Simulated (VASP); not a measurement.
# LaGdBr2O2 (P4mm) in VASP: single point with PBEsol

Aim: the single point of LaGdBr2O2 with PBEsol.

All numbers are computed with VASP 6.6.1; they aren't measurements. Logs are shortened: lines on timing, memory, paths and dates and some standing lists are left out, and cuts for length are marked.

### Step 1. The cell of the first run

Symmetry: P4mm, No. 99, tetragonal system. The conventional cell has a = 3.977 Å, b = 3.977 Å, c = 7.754 Å, α = 90.00°, β = 90.00°, γ = 90.00°. Within 4.2 Å of Br (site symmetry 4mm) lie 4 La at 3.20 Å and 4 O at 3.43 Å and 8 Br at 3.63 to 3.98 Å and 2 Gd at 3.86 to 3.89 Å. Within 4.2 Å of Br (site symmetry 4mm) lie 4 Gd at 3.22 Å and 4 O at 3.33 Å and 8 Br at 3.63 to 3.98 Å and 2 La at 3.83 to 3.92 Å. Gd (site symmetry 4mm) has 4 O at 2.27 Å within 3.0 Å. Within 3.3 Å of La (site symmetry 4mm) lie 4 O at 2.35 Å and 4 Br at 3.20 Å. Within 3.0 Å of O (site symmetry 2mm) lie 2 Gd at 2.27 Å and 2 La at 2.35 Å and 4 O at 2.81 Å.

### Step 2. Single point, PBEsol, collinear spin, ferromagnetic start

File INCAR:

```
SYSTEM = LaGdBr2O2
  ALGO = Normal
  EDIFF = 1E-7
  ENCUT = 520
  GGA = PS
  ISIF = 2
  ISMEAR = 0
  ISPIN = 2
  LASPH = .TRUE.
  LCHARG = .TRUE.
  LELF = .TRUE.
  LMAXMIX = 6
  LORBIT = 11
  LREAL = .FALSE.
  LVHAR = .TRUE.
  LWAVE = .FALSE.
  MAGMOM = 0 0 7.48 0 0 0
  NBANDS = 40
  NELM = 150
  PREC = Accurate
  SIGMA = 0.02
```

File KPOINTS:

```
k-points
0
G
  6 6 4
  0 0 0
```

File POSCAR:

```
LaGdBr2O2
1.0
    3.9769671564      0.0000000000      0.0000000000
    0.0000000000      3.9769671564      0.0000000000
    0.0000000000      0.0000000000      7.7542302871
Br Gd La O
2 1 1 2
Direct
    0.5000000000      0.5000000000      0.6461862098
    0.0000000000      0.0000000000      0.3499349392
    0.5000000000      0.5000000000      0.1479006606
    0.0000000000      0.0000000000      0.8440207473
    0.5000000000      0.0000000000      0.0059792215
    0.0000000000      0.5000000000      0.0059792215
```

Potentials or basis: VASP PAW PBE potentials, release 64 (Br, Gd, La, O).

The run is started by

```sh
> cat potpaw_PBE.64/Br/POTCAR potpaw_PBE.64/Gd/POTCAR potpaw_PBE.64/La/POTCAR potpaw_PBE.64/O/POTCAR > POTCAR
> mpirun -np 1 vasp_std > vasp.out
```

OUTCAR:

```text
SYSTEM = LaGdBr2O2
   EDIFF = 1E-7
   ENCUT = 520
   GGA = PS
   ISIF = 2
   ISMEAR = 0
   ISPIN = 2
   LASPH = .TRUE.
   LORBIT = 11
   LREAL = .FALSE.
   NELM = 150
   PREC = Accurate

 ion  position               nearest neighbor table
   1  0.500  0.500  0.646-   4 3.20   4 3.20   4 3.20   4 3.20
   2  0.000  0.000  0.350-
   3  0.500  0.500  0.148-   5 2.27   6 2.27   5 2.27   6 2.27
   4  0.000  0.000  0.844-   5 2.35   6 2.35   6 2.35   5 2.35   1 3.20   1 3.20   1 3.20   1 3.20

   5  0.500  0.000  0.006-   3 2.27   3 2.27   4 2.35   4 2.35
   6  0.000  0.500  0.006-   3 2.27   3 2.27   4 2.35   4 2.35

  LATTYP: Found a simple tetragonal cell.
 ALAT       =     3.9769671564
 C/A-ratio  =     1.9497848441

  Lattice vectors:

 A1 = (   3.9769671564,   0.0000000000,   0.0000000000)
 A2 = (   0.0000000000,   3.9769671564,   0.0000000000)
 A3 = (   0.0000000000,   0.0000000000,   7.7542302871)

Analysis of symmetry for initial positions (statically):
=====================================================================
 Subroutine PRICEL returns:
 Original cell was already a primitive cell.

 Routine SETGRP: Setting up the symmetry group for a
 simple tetragonal supercell.

 Subroutine GETGRP returns: Found  8 space group operations
 (whereof  8 operations were pure point group operations)
 out of a pool of 16 trial point group operations.

The static configuration has the point symmetry C_4v.

Analysis of symmetry for dynamics (positions and initial velocities):
=====================================================================
 Subroutine PRICEL returns:
 Original cell was already a primitive cell.

 Routine SETGRP: Setting up the symmetry group for a
 simple tetragonal supercell.

 Subroutine GETGRP returns: Found  8 space group operations
 (whereof  8 operations were pure point group operations)
 out of a pool of 16 trial point group operations.

The dynamic configuration has the point symmetry C_4v.

Analysis of structural, dynamic, and magnetic symmetry:
=====================================================================
 Subroutine PRICEL returns:
 Original cell was already a primitive cell.

 Routine SETGRP: Setting up the symmetry group for a
 simple tetragonal supercell.

 Subroutine GETGRP returns: Found  8 space group operations
 (whereof  8 operations were pure point group operations)
 out of a pool of 16 trial point group operations.

The overall configuration has the point symmetry C_4v.

 Subroutine INISYM returns: Found  8 space group operations
 (whereof  8 operations are pure point group operations),
 and found     1 'primitive' translations

----------------------------------------------------------------------------------------

                                     Primitive cell

  volume of cell :     122.6430

  direct lattice vectors                    reciprocal lattice vectors
     3.976967156  0.000000000  0.000000000     0.251447890  0.000000000  0.000000000
     0.000000000  3.976967156  0.000000000     0.000000000  0.251447890  0.000000000
     0.000000000  0.000000000  7.754230287     0.000000000  0.000000000  0.128961865

  length of vectors
     3.976967156  3.976967156  7.754230287     0.251447890  0.251447890  0.128961865

  position of ions in fractional coordinates (direct lattice)
     0.500000000  0.500000000  0.646186210
     0.000000000  0.000000000  0.349934939
     0.500000000  0.500000000  0.147900661
     0.000000000  0.000000000  0.844020747
     0.500000000  0.000000000  0.005979221
     0.000000000  0.500000000  0.005979221

  ion indices of the primitive-cell ions
   primitive index   ion index
                 1           1
                 2           2
                 3           3
                 4           4
                 5           5
                 6           6

[... 31 lines left out ...]
  0.500000  0.000000  0.000000      2.000000
  0.166667  0.166667  0.000000      4.000000
  0.333333  0.166667  0.000000      8.000000
[... 16 lines left out ...]
  0.333333  0.000000  0.500000      4.000000
  0.500000  0.000000  0.500000      2.000000
 [... further k-points ...]
   k-points           NKPTS =     30   k-points in BZ     NKDIM =     30   number of bands    NBANDS=     40
   number of dos      NEDOS =    301   number of ions     NIONS =      6
   total plane-waves  NPLWV =  54000
   dimension x,y,z NGX =    30 NGY =   30 NGZ =   60
   dimension x,y,z NGXF=    60 NGYF=   60 NGZF=  120
   ions per type =               2   1   1   2
   NGX,Y,Z   is equivalent  to a cutoff of  12.54, 12.54, 12.86 a.u.
   NGXF,Y,Z  is equivalent  to a cutoff of  25.08, 25.08, 25.73 a.u.
 SYSTEM =  LaGdBr2O2
   PREC   = accura    normal or accurate (medium, high low for compatibility)
   ISTART =      0    job   : 0-new  1-cont  2-samecut
   ICHARG =      2    charge: 1-file 2-atom 10-const
   ISPIN  =      2    spin polarized calculation?
   LNONCOLLINEAR =      F non collinear calculations
   LSORBIT =      F    spin-orbit coupling
   LASPH  =      T    aspherical Exc in radial PAW
   ENCUT  =  520.0 eV  38.22 Ry    6.18 a.u.   7.39  7.39 14.42*2*pi/ulx,y,z
   NELM   =    150;   NELMIN=  2; NELMDL= -5     # of ELM steps
   EDIFF  = 0.1E-06   stopping-criterion for ELM
   LREAL  =      F    real-space projection
   EDIFFG = 0.1E-05   stopping-criterion for IOM
   NSW    =      0    number of steps for IOM
   IBRION =     -1    ionic relax: 0-MD 1-quasi-New 2-CG
   NFREE  =      0    steps in history (QN), initial steepest desc. (CG)
   ISIF   =      2    stress and relaxation
   ISYM   =      2    0-nonsym 1-usesym 2-fastsym
   POTIM  = 0.5000    time-step for ionic-motion
   TEBEG  =    0.0;   TEEND  =   0.0 temperature during run
   PSTRESS=    0.0 pullay stress
   NELECT =      55.0000    total number of electrons
   NUPDOWN=      -1.0000    fix difference up-down
   EMIN   =  10.00;   EMAX   =-10.00  energy-range for DOS
   EFERMI =   0.00;   METHOD = LEGACY
   ISMEAR =     0;   SIGMA  =   0.02  broadening in eV -4-tet -1-fermi 0-gaus
   EFERMI_NEDOS =   21; number of points for ismear=-14 and -15
   IALGO  =     38    algorithm
   IMIX   =      4    mixing-type and parameters
     AMIX     =   0.40;   BMIX     =  1.00
     AMIX_MAG =   1.60;   BMIX_MAG =  1.00
  volume/ion in A,a.u.               =      20.44       137.94
  Fermi-wavevector in a.u.,A,eV,Ry     =   1.253088  2.367993 21.364262  1.570229
  Thomas-Fermi vector in A             =   2.386957
   LORBIT       =     11    0 simple, 1 ext, 2 COOP (PROOUT), +10 PAW based schemes
   GGA     = PS    functional components
   LHFCALC =     F    Hartree Fock is set to
   AEXX    =    0.0000 exact exchange contribution
   IVDW    =     0    specifies the selected vdW correction
   LEPSILON=     F    determine dielectric tensor
   LRPA    =     F    only Hartree local field effects (RPA)
 spin polarized calculation
 Gauss-broadening in eV      SIGMA  =   0.02
  energy-cutoff  :      520.00
  volume of cell :      122.64
 maximum number of plane-waves:      3349
 NGX is ok and might be reduce to    30
   NGX = 15   NGY = 15   NGZ = 29

 number of electron      54.9999982 magnetization       6.9999928

 Free energy of the ion-electron system (eV)
  ---------------------------------------------------
  ext. energy  EPLUGINS =         0.00000000
  ---------------------------------------------------
  free energy    TOTEN  =       -49.42213646 eV

  energy without entropy =      -49.42213646  energy(sigma->0) =      -49.42213646

 E-fermi :   3.2311     XC(G=0): -10.2358

 val. band max:        3.0492166856   @ k =   0.0000   0.0000   0.0000
 cond. band min:       5.9246035459   @ k =   0.0000   0.0000   0.0000
 fundamental gap:      2.8753868603
 Fermi energy:         3.2311438011

 spin component 1

 k-point     1 :       0.0000    0.0000    0.0000
  band No.  band energies     occupation
      1     -39.7454      1.00000
      2     -26.9298      1.00000
      3     -17.5752      1.00000
      4     -17.1183      1.00000
      5     -17.1183      1.00000
      6     -13.5907      1.00000
[... 997 lines left out ...]
     38       8.3015      0.00000
     39       8.3369      0.00000

 [... further k-points ...]

 spin component 2

 k-point     1 :       0.0000    0.0000    0.0000
  band No.  band energies     occupation
      1     -36.6607      1.00000
      2     -26.9271      1.00000
      3     -15.8655      1.00000
      4     -14.9729      1.00000
      5     -14.9729      1.00000
      6     -13.1397      1.00000
[... 997 lines left out ...]
     38       8.3442      0.00000
     39       8.6125      0.00000

 [... further k-points ...]

 [bands above 39 left out]

------------------------ aborting loop because EDIFF is reached ----------------------------------------

  FORCE on cell =-STRESS in cart. coord.  units (eV):
  Direction    XX          YY          ZZ          XY          YZ          ZX
  --------------------------------------------------------------------------------------
  -------------------------------------------------------------------------------------
  Total        0.0338898      0.0338898     -0.0207284      0.0000000      0.0000000      0.0000000
  in kB        0.4427282      0.4427282     -0.2707909      0.0000000      0.0000000      0.0000000
  external PRESSURE =       0.2048885 kB  Pullay stress =       0.0000000 kB

 VOLUME and BASIS-vectors are now :
 -----------------------------------------------------------------------------
  energy-cutoff  :      520.00
  volume of cell :      122.64
      direct lattice vectors                 reciprocal lattice vectors
     3.976967156  0.000000000  0.000000000     0.251447890  0.000000000  0.000000000
     0.000000000  3.976967156  0.000000000     0.000000000  0.251447890  0.000000000
     0.000000000  0.000000000  7.754230287     0.000000000  0.000000000  0.128961865

 POSITION                                       TOTAL-FORCE (eV/Angst)
 -----------------------------------------------------------------------------------
      1.98848      1.98848      5.01068         0.000000     -0.000000     -0.001557
      0.00000      0.00000      2.71348         0.000000      0.000000      0.004644
      1.98848      1.98848      1.14686         0.000000     -0.000000      0.050102
      0.00000      0.00000      6.54473         0.000000      0.000000      0.006332
      1.98848      0.00000      0.04636         0.000000      0.000000     -0.029760
      0.00000      1.98848      0.04636         0.000000     -0.000000     -0.029760
 -----------------------------------------------------------------------------------
    total drift:                                0.000000      0.000000      0.002451

  FREE ENERGIE OF THE ION-ELECTRON SYSTEM (eV)
  ---------------------------------------------------
  free  energy   TOTEN  =       -49.4221364638 eV

  energy  without entropy=      -49.4221364638  energy(sigma->0) =      -49.42213646

 total charge

# of ion       s       p       d       f       tot
--------------------------------------------------
    1        1.601   3.270   0.011   0.000   4.882
    2        1.600   3.255   0.009   0.000   4.864
    3        2.022   5.621   0.469   7.042  15.154
    4        2.038   5.668   0.672   0.249   8.627
    5        1.562   3.469   0.000   0.000   5.031
    6        1.562   3.469   0.000   0.000   5.031
--------------------------------------------------
tot         10.385  24.753   1.161   7.291  43.589

 magnetization (x)

# of ion       s       p       d       f       tot
--------------------------------------------------
    1        0.000   0.001   0.000   0.000   0.001
    2        0.000  -0.002   0.000   0.000  -0.001
    3       -0.005  -0.076   0.044   6.813   6.776
    4        0.001  -0.000  -0.001   0.003   0.003
    5       -0.001   0.006   0.000   0.000   0.006
    6       -0.001   0.006   0.000   0.000   0.006
--------------------------------------------------
tot         -0.006  -0.064   0.044   6.816   6.790
```

It took 25 min on 1 thread of Intel Xeon Platinum 8259CL at 2.50GHz (Skylake/Cascade Lake), shared host; peak memory 0.47 GiB.

What came out:

```
Free energy                                           : -49.4221 eV
Pressure                                              : 0.0 GPa
Largest force                                         : 0.050 eV/Å
Band gap on the k mesh                                : 2.88 eV
Net moment                                            : 7.00 μB per cell
Site moments                                          : Br +0.00, -0.00; Gd +6.78; La +0.00; O +0.01 μB
Valence electrons inside the program's atomic spheres : Br 4.88, 4.86; Gd 15.15; La 8.63; O 5.03
```

Forces in eV/Å, atoms in the order of the input:
```
Br   0.000  0.000 -0.002
Br   0.000  0.000  0.005
Gd   0.000  0.000  0.050
La   0.000  0.000  0.006
O    0.000  0.000 -0.030
O    0.000  0.000 -0.030
```

Caveat: the PAW data sets were made with another functional, which shifts forces and pressure a little; spin-orbit coupling is left out, which moves the levels of the heavy elements; a cell with one magnetic atom can't hold antiferromagnetic order, which such compounds often take; semilocal functionals describe open f shells poorly, which spoils levels, moments and volumes.
